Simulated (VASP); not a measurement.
## Quasiparticle energies of C (Diamond) in VASP

Wanted: how far GW moves the Kohn-Sham levels of C (Diamond). The cell has space group Fd-3m. The start is a cell from a database of measured crystal structures.

Calculated with VASP 6.6.1; LDA; plane waves and PAW (C_GW), in the first sound run; inputs show where later runs differ.

### 1. Set-up

The structure is cubic, space group Fd-3m (No. 227). Conventional cell: a = 3.567 Å, b = 3.567 Å, c = 3.567 Å, α = 90.00°, β = 90.00°, γ = 90.00°. Nearest to C lie 4 C at 1.54 Å.

As a file:

```cif
data_structure
_symmetry_space_group_name_H-M 'Fd-3m:1'
_symmetry_Int_Tables_number 227
_cell_length_a 3.5667
_cell_length_b 3.5667
_cell_length_c 3.5667
_cell_angle_alpha 90.000
_cell_angle_beta 90.000
_cell_angle_gamma 90.000
_cell_volume 45.37
loop_
_atom_site_label
_atom_site_type_symbol
_atom_site_symmetry_multiplicity
_atom_site_Wyckoff_symbol
_atom_site_fract_x
_atom_site_fract_y
_atom_site_fract_z
_atom_site_occupancy
C1 C 8 a 0.25000 0.25000 0.25000 1
```

### 2. Ground state

The orbitals come from a self-consistent LDA run with a tight EDIFF and a narrow smearing. KPOINTS_OPT adds the bands along a path, which shows whether the mesh holds the band edges.

INCAR

```
SYSTEM = C
PREC = Accurate
ENCUT = 440
EDIFF = 1E-08
NELM = 100
ISMEAR = 0
SIGMA = 0.01
LREAL = .FALSE.
ALGO = Normal
GGA = CA
NBANDS = 10
LORBIT = 11
LWAVE = .TRUE.
LCHARG = .FALSE.
KPAR = 4
```

POSCAR

```
C
1.0
    0.0000000000      1.7833700000      1.7833700000
    1.7833700000      0.0000000000      1.7833700000
    1.7833700000      1.7833700000      0.0000000000
C
2
Direct
    0.7500000000      0.7500000000      0.7500000000
    0.5000000000      0.5000000000      0.5000000000
```

KPOINTS

```
Automatic mesh
0
Gamma
8 8 8
0 0 0
```

KPOINTS_OPT

```
Line mode
12
Line-mode
Reciprocal
  0.00000000   0.00000000   0.00000000 GAMMA
  0.50000000   0.00000000   0.50000000 X

  0.50000000   0.00000000   0.50000000 X
  0.50000000   0.25000000   0.75000000 W

  0.50000000   0.25000000   0.75000000 W
  0.37500000   0.37500000   0.75000000 K

  0.37500000   0.37500000   0.75000000 K
  0.00000000   0.00000000   0.00000000 GAMMA

  0.00000000   0.00000000   0.00000000 GAMMA
  0.50000000   0.50000000   0.50000000 L

  0.50000000   0.50000000   0.50000000 L
  0.62500000   0.25000000   0.62500000 U

  0.62500000   0.25000000   0.62500000 U
  0.50000000   0.25000000   0.75000000 W

  0.50000000   0.25000000   0.75000000 W
  0.50000000   0.50000000   0.50000000 L

  0.50000000   0.50000000   0.50000000 L
  0.37500000   0.37500000   0.75000000 K

  0.62500000   0.25000000   0.62500000 U
  0.50000000   0.00000000   0.50000000 X
```

The projector-augmented-wave data sets are C_GW (LDA family, release 64).

Command:

```bash
$ mpirun -np 4 vasp_std
```

Log:

```text
[banner, memory and clock lines left out]
running    4 mpi-ranks, on    1 nodes
 distrk:  each k-point on    1 cores,    4 groups
 distr:  one band on    1 cores,    1 groups

 POSCAR found type information on POSCAR C
 POSCAR found :  1 types and       2 ions
 LDA part: xc-table for (Slater(with rela. corr.)+CA(PZ))
 , standard interpolation
 POSCAR, INCAR and KPOINTS ok, starting setup
 FFT: planning ... GRIDC
 FFT: planning ... GRID_SOFT
 FFT: planning ... GRID
 WAVECAR not read
 entering main loop
       N       E                     dE             d eps       ncg     rms          rms(c)
DAV:   1     0.977055672247E+01    0.97706E+01   -0.43982E+03   596   0.693E+02
DAV:   2    -0.204686590065E+02   -0.30239E+02   -0.28511E+02   748   0.192E+02
DAV:   3    -0.210462372666E+02   -0.57758E+00   -0.57484E+00   710   0.205E+01
DAV:   4    -0.210478317242E+02   -0.15945E-02   -0.15943E-02   660   0.124E+00
DAV:   5    -0.210478380464E+02   -0.63221E-05   -0.63220E-05   706   0.777E-02    0.491E+00
DAV:   6    -0.204421338311E+02    0.60570E+00   -0.33722E-01   778   0.531E+00    0.263E+00
DAV:   7    -0.202270482610E+02    0.21509E+00   -0.38259E-01   824   0.538E+00    0.359E-01
DAV:   8    -0.202263847728E+02    0.66349E-03   -0.58314E-03   636   0.919E-01    0.288E-02
DAV:   9    -0.202263916022E+02   -0.68294E-05   -0.20203E-05   662   0.453E-02    0.138E-02
DAV:  10    -0.202263933221E+02   -0.17198E-05   -0.11702E-06   658   0.106E-02    0.143E-03
DAV:  11    -0.202263933268E+02   -0.47943E-08   -0.12075E-08   766   0.153E-03
   1 F= -.20226393E+02 E0= -.20226393E+02  d E =-.273292E-23
 Start KPOINTS_OPT (optional k-point list driver)
k-point batch [1-29\120]
       N       E                     dE             ncg
DAV:   1     0.108291282705E+04   -0.94961E+04      596
DAV:   2     0.203465999138E+03   -0.87945E+03      776
DAV:   3     0.190952001759E+03   -0.12514E+02      708
DAV:   4     0.190913833348E+03   -0.38168E-01      646
DAV:   5     0.190913675836E+03   -0.15751E-03      692
DAV:   6     0.190913674874E+03   -0.96208E-06      672
DAV:   7     0.190913674866E+03   -0.82452E-08      698
[...]
k-point batch [117-120\120]
       N       E                     dE             ncg
DAV:   1     0.990145615989E+04   -0.15095E+04       80
DAV:   2     0.979236058180E+04   -0.10910E+03      116
DAV:   3     0.979067747725E+04   -0.16831E+01       92
DAV:   4     0.979067093988E+04   -0.65374E-02       98
DAV:   5     0.979067091996E+04   -0.19921E-04      104
DAV:   6     0.979067091993E+04   -0.24296E-07       96
DAV:   7     0.979067091993E+04   -0.67303E-10      104
 writing wavefunctions
```

Elapsed: 3.2 s, on 4 MPI ranks of AMD EPYC 7R43, shared host; peak memory 0.33 GiB; 9.9 s of CPU time.

Lines that name or quote the potential files are left out of all logs, and their timing lines are given in words.

Parts of OUTCAR (step 2):

```text
ion  position               nearest neighbor table
   1  0.750  0.750  0.750-   2 1.54   2 1.54   2 1.54   2 1.54
   2  0.500  0.500  0.500-   1 1.54   1 1.54   1 1.54   1 1.54

  LATTYP: Found a face centered cubic cell.
 ALAT       =     3.5667400000

 Subroutine GETGRP returns: Found 48 space group operations
 (whereof 24 operations were pure point group operations)

The static configuration has the point symmetry T_d .
 The point group associated with its full space group is O_h .

 Found     29 irreducible k-points:

   k-points           NKPTS =     29   k-points in BZ     NKDIM =     29   number of bands    NBANDS=     10

   dimension x,y,z NGX =    18 NGY =   18 NGZ =   18
   dimension x,y,z NGXF=    36 NGYF=   36 NGZF=   36

   ENCUT  =  440.0 eV  32.34 Ry    5.69 a.u.   4.31  4.31  4.31*2*pi/ulx,y,z

   NELECT =       8.0000    total number of electrons

 k-points in reciprocal lattice and weights: Automatic mesh
   0.00000000  0.00000000  0.00000000       0.002
   0.12500000  0.00000000  0.00000000       0.016
   0.25000000  0.00000000  0.00000000       0.016
   0.37500000  0.00000000  0.00000000       0.016
   0.50000000  0.00000000  0.00000000       0.008
   0.12500000  0.12500000  0.00000000       0.012
   0.25000000  0.12500000  0.00000000       0.047
   0.37500000  0.12500000  0.00000000       0.047
   0.50000000  0.12500000  0.00000000       0.047
[...]
-0.37500000  0.50000000  0.12500000       0.023
  -0.25000000  0.50000000  0.25000000       0.012

 average (electrostatic) potential at core
       1 -49.4957       2 -49.4957

 E-fermi :   9.8253

 k-point     1 :       0.0000    0.0000    0.0000
  band No.  band energies     occupation
      1     -11.5539      2.00000
      2       9.7590      2.00000
      3       9.7590      2.00000
      4       9.7590      2.00000
      5      15.3056      0.00000
      6      15.3056      0.00000
      7      15.3056      0.00000
      8      23.3131      0.00000
      9      28.7668      0.00000
    ...

 k-point     2 :       0.1250    0.0000    0.0000
  band No.  band energies     occupation
      1     -11.1223      2.00000
      2       7.3812      2.00000
      3       9.1117      2.00000
      4       9.1117      2.00000
      5      16.1597      0.00000
      6      16.1597      0.00000
      7      16.6053      0.00000
      8      23.6066      0.00000
      9      29.3965      0.00000
    ...

 k-point     3 :       0.2500    0.0000    0.0000
  band No.  band energies     occupation
      1      -9.8400      2.00000
      2       3.2333      2.00000
      3       8.0231      2.00000
      4       8.0231      2.00000
      5      17.4876      0.00000
      6      17.4876      0.00000
      7      17.9543      0.00000
      8      24.3490      0.00000
      9      30.1581      0.00000
    ...

  Total       -1.2868938     -1.2868938     -1.2868938      0.0000000      0.0000000     -0.0000000
  in kB     -181.7602609   -181.7602609   -181.7602609      0.0000000      0.0000000     -0.0000000
  external PRESSURE =    -181.7602609 kB  Pullay stress =       0.0000000 kB

  energy-cutoff  :      440.00
  volume of cell :       11.34
      direct lattice vectors                 reciprocal lattice vectors
     0.000000000  1.783370000  1.783370000    -0.280368067  0.280368067  0.280368067
     1.783370000  0.000000000  1.783370000     0.280368067 -0.280368067  0.280368067
     1.783370000  1.783370000  0.000000000     0.280368067  0.280368067 -0.280368067

 POSITION                                       TOTAL-FORCE (eV/Angst)
 -----------------------------------------------------------------------------------
      2.67505      2.67505      2.67505         0.000000      0.000000      0.000000
      1.78337      1.78337      1.78337        -0.000000     -0.000000     -0.000000
 -----------------------------------------------------------------------------------
    total drift:                                0.000000     -0.000000      0.000000

  FREE ENERGIE OF THE ION-ELECTRON SYSTEM (eV)
  ---------------------------------------------------
  free  energy   TOTEN  =       -20.2263933268 eV

  energy  without entropy=      -20.2263933268  energy(sigma->0) =      -20.22639333

 total charge
# of ion       s       p       d       tot
------------------------------------------
    1        0.791   1.719   0.000   2.510
    2        0.791   1.719   0.000   2.510
--------------------------------------------------
tot          1.582   3.438   0.000   5.019

[... 3 further parts left out ...]
```

This step gave:

| Property | Result |
| --- | --- |
| free energy (TOTEN) | -20.23 eV |
| Fermi energy | 9.825 eV |
| pressure | -18.18 GPa |
| least gap on mesh and path | 4.100 eV |
| least direct gap on mesh and path | 5.547 eV |

The highest empty bands on the path are converged less tightly, to about 0.1 eV. Electronic bands along the path, in eV, zero at the valence-band top; v1 is the highest filled band, c1 the lowest empty one:

| point | v3 | v2 | v1 | c1 | c2 | c3 | c4 |
| --- | --- | --- | --- | --- | --- | --- | --- |
| Γ | 0.00 | 0.00 | 0.00 | 5.55 | 5.55 | 5.55 | 13.55 |
| 0.45 of the way | -3.73 | -3.72 | -3.72 | 4.54 | 10.80 | 10.80 | 10.94 |
| X | -12.60 | -6.28 | -6.28 | 4.71 | 4.71 | 16.63 | 16.63 |
| 0.45 of the way | -12.31 | -7.17 | -7.17 | 6.48 | 6.48 | 15.66 | 15.66 |
| W | -11.77 | -8.35 | -8.35 | 10.45 | 10.45 | 12.34 | 12.34 |
| 0.45 of the way | -11.49 | -9.05 | -6.77 | 7.68 | 10.72 | 13.24 | 14.08 |
| K | -11.58 | -9.36 | -5.35 | 5.62 | 10.66 | 14.24 | 15.53 |
| 0.45 of the way | -7.04 | -6.14 | -2.06 | 8.52 | 8.55 | 10.58 | 13.64 |
| Γ | 0.00 | 0.00 | 0.00 | 5.55 | 5.55 | 5.55 | 13.55 |
| 0.55 of the way | -7.29 | -1.91 | -1.91 | 7.90 | 7.90 | 8.36 | 14.74 |
| L | -13.36 | -2.78 | -2.78 | 8.39 | 8.39 | 9.01 | 15.41 |
| 0.45 of the way | -12.70 | -5.39 | -3.76 | 7.28 | 10.41 | 11.37 | 14.98 |
| U | -11.58 | -9.36 | -5.35 | 5.62 | 10.66 | 14.24 | 15.53 |
| 0.55 of the way | -11.49 | -9.05 | -6.77 | 7.68 | 10.72 | 13.24 | 14.08 |
| W | -11.77 | -8.35 | -8.35 | 10.45 | 10.45 | 12.34 | 12.34 |
| 0.45 of the way | -12.14 | -6.69 | -5.01 | 8.27 | 9.60 | 13.43 | 14.52 |
| L | -13.36 | -2.78 | -2.78 | 8.39 | 8.39 | 9.01 | 15.41 |
| 0.55 of the way | -12.43 | -6.26 | -4.07 | 6.93 | 11.12 | 12.19 | 14.53 |
| K | -11.58 | -9.36 | -5.35 | 5.62 | 10.66 | 14.24 | 15.53 |
| jump to U | -11.58 | -9.36 | -5.35 | 5.62 | 10.66 | 14.24 | 15.53 |
| 0.45 of the way | -12.30 | -7.76 | -5.99 | 4.98 | 6.92 | 15.83 | 16.25 |
| X | -12.60 | -6.28 | -6.28 | 4.71 | 4.71 | 16.63 | 16.63 |

The electronic bands as a text plot (rows in eV, shown from -8.0 to 10.1 only):

```
    9.7 |   ++              + +            +       ++  + ++
    9.0 |                     +        +++++     +   +++++    +
    8.2 |  +  +     +       ++        ++++++        ++++++
    7.5 |              +   +  ++     +      +             +
    6.7 | +    +          +     +  +++       +  +          +
    6.0 |+      +  +    ++     +++ +          ++            ++ +
    5.2 |+++      +               +                           +++
    4.4 |   ++++++                                              +
    3.7 |
    2.9 |
    2.2 |
    1.4 |
    0.7 |
   -0.1 |*                      ****
   -0.8 | *                    * *  **
   -1.6 |  *                  * *  *  *
   -2.3 |   *                * *       **
   -3.1 |   *               *  *    *    ***           ****
   -3.9 |                 **         *     **         *    *
   -4.6 |    *                *              **      **   * *
   -5.4 |    ***        **                  *  *    *        **
   -6.1 |       ***          **                 *    *     *   **
   -6.9 |     *    *   *     *               *     *
   -7.6 |           *       *         *          *  *          *
         Γ       X    W  K        Γ      L     U  W     L   K|U X
```

The cell has a gap of 4.10 eV on mesh and path and a pressure of -18.2 GPa, which holds the misfit of the given cell and coordinates with this functional, and any error of cutoff, mesh and data sets.

### 3. Empty bands, functional LDA

ALGO = Exact makes the empty bands from the converged ground state in one step. LOPTICS writes the k-derivatives of the orbitals (WAVEDER), which give the long-wavelength limit of the screening.

INCAR

```
SYSTEM = C
PREC = Accurate
ENCUT = 440
ISMEAR = 0
SIGMA = 0.01
LREAL = .FALSE.
GGA = CA
NBANDS = 64
ALGO = Exact
NELM = 1
LWAVE = .TRUE.
LCHARG = .FALSE.
LOPTICS = .TRUE.
NEDOS = 1000
CSHIFT = 0.1
```

POSCAR is that of step 2.

KPOINTS is that of step 2.

Command:

```bash
$ mpirun -np 4 vasp_std
```

Log:

```text
[banner, memory and clock lines left out]
running    4 mpi-ranks, on    1 nodes
 distrk:  each k-point on    4 cores,    1 groups
 distr:  one band on    1 cores,    4 groups

 POSCAR found type information on POSCAR C
 POSCAR found :  1 types and       2 ions
 LDA part: xc-table for (Slater(with rela. corr.)+CA(PZ))
 , standard interpolation
 found WAVECAR, reading the header
  number of bands has changed, file:    10 present:    64
  trying to continue reading WAVECAR, but it might fail
 POSCAR, INCAR and KPOINTS ok, starting setup
 FFT: planning ... GRIDC
 FFT: planning ... GRID_SOFT
 FFT: planning ... GRID
 reading WAVECAR
 random initialization beyond band           10
 the WAVECAR file was read successfully
 initial charge from wavefunction
 entering main loop
       N       E                     dE             d eps       ncg     rms          rms(c)
DIA:   1    -0.202263933376E+02   -0.20226E+02    0.00000E+00     0   0.000E+00
   1 F= -.20226393E+02 E0= -.20226393E+02  d E =-.104434E-49
 writing wavefunctions
 optical routines
 imaginary and real dielectric function
 recalculating local potential from charge density
 direction            1
 direction            2
 direction            3
```

Run time: 2.4 s. Hardware: 4 MPI ranks; peak memory 0.31 GiB; 6.9 s of CPU time.

Parts of OUTCAR (step 3):

```text
 Found     29 irreducible k-points:

   k-points           NKPTS =     29   k-points in BZ     NKDIM =     29   number of bands    NBANDS=     64

   NELECT =       8.0000    total number of electrons

 E-fermi :   9.8614

 k-point     4 :       0.3750    0.0000    0.0000
  band No.  band energies     occupation
      1      -7.7677      2.00000
      2      -0.8429      2.00000
      3       7.2507      2.00000
      4       7.2507      2.00000
      5      18.0754      0.00000
      6      18.0754      0.00000
      7      18.5889      0.00000
      8      24.9940      0.00000
      9      30.6201      0.00000
    ...

 k-point     5 :       0.5000    0.0000    0.0000
  band No.  band energies     occupation
      1      -5.7154      2.00000
      2      -3.5972      2.00000
      3       6.9789      2.00000
      4       6.9789      2.00000
      5      18.1455      0.00000
      6      18.1455      0.00000
      7      18.7700      0.00000
      8      25.1687      0.00000
      9      31.2817      0.00000
    ...

  Total       -1.2868608     -1.2868608     -1.2868608     -0.0000000      0.0000000      0.0000000
  in kB     -181.7555955   -181.7555955   -181.7555955     -0.0000000      0.0000000      0.0000000
  external PRESSURE =    -181.7555955 kB  Pullay stress =       0.0000000 kB

 POSITION                                       TOTAL-FORCE (eV/Angst)
 -----------------------------------------------------------------------------------
      2.67505      2.67505      2.67505        -0.000000      0.000000     -0.000000
      1.78337      1.78337      1.78337         0.000000     -0.000000      0.000000
 -----------------------------------------------------------------------------------
    total drift:                                0.000000     -0.000000      0.000000

  FREE ENERGIE OF THE ION-ELECTRON SYSTEM (eV)
  ---------------------------------------------------
  free  energy   TOTEN  =       -20.2263933376 eV

  energy  without entropy=      -20.2263933376  energy(sigma->0) =      -20.22639334

 plasma frequency squared (from intraband transitions) (eV^2)
  --------------------------------------------------------------------------------------
       0.000       0.000       0.000
       0.000       0.000      -0.000
       0.000      -0.000       0.000

[... 12 parts as in an earlier step ...]

[... 1 further part left out ...]
```

The gap is read on the k-mesh alone, so it is an upper bound where the band edges lie off the mesh.

A gap read on the k-mesh alone can miss the band edges.

This step gave:

```
gap on the k-mesh              : 4.103 eV
least direct gap on the k-mesh : 5.547 eV
```

WAVECAR now holds 64 bands for 8 electrons. Its independent-particle dielectric tensor has xx, yy, zz = 6.0, 6.0, 6.0 on this mesh, which isn't tested for convergence in mesh or bands and lacks local fields.

[end of part 1 of 7]

[Lines on the potential files, build, host, timing and source positions are cut from VASP's logs without a mark.]

[Logs are printed without paths, hosts, clocks, repeated set-up lines and the standing remarks that a program may print on its own settings, such as how far it seeks lower states.]

[Hosts, paths, dates, database ids (printed as entryN), source tags and the programs' standing remarks are cut or masked in the printed files.]

[Pressures printed for these runs are not shown converged in the cutoff: they can be off by several GPa and have the wrong sign.]

[In band tables of VASP the shares of atoms and orbitals are scaled to a sum of 1 inside the atoms' spheres.]
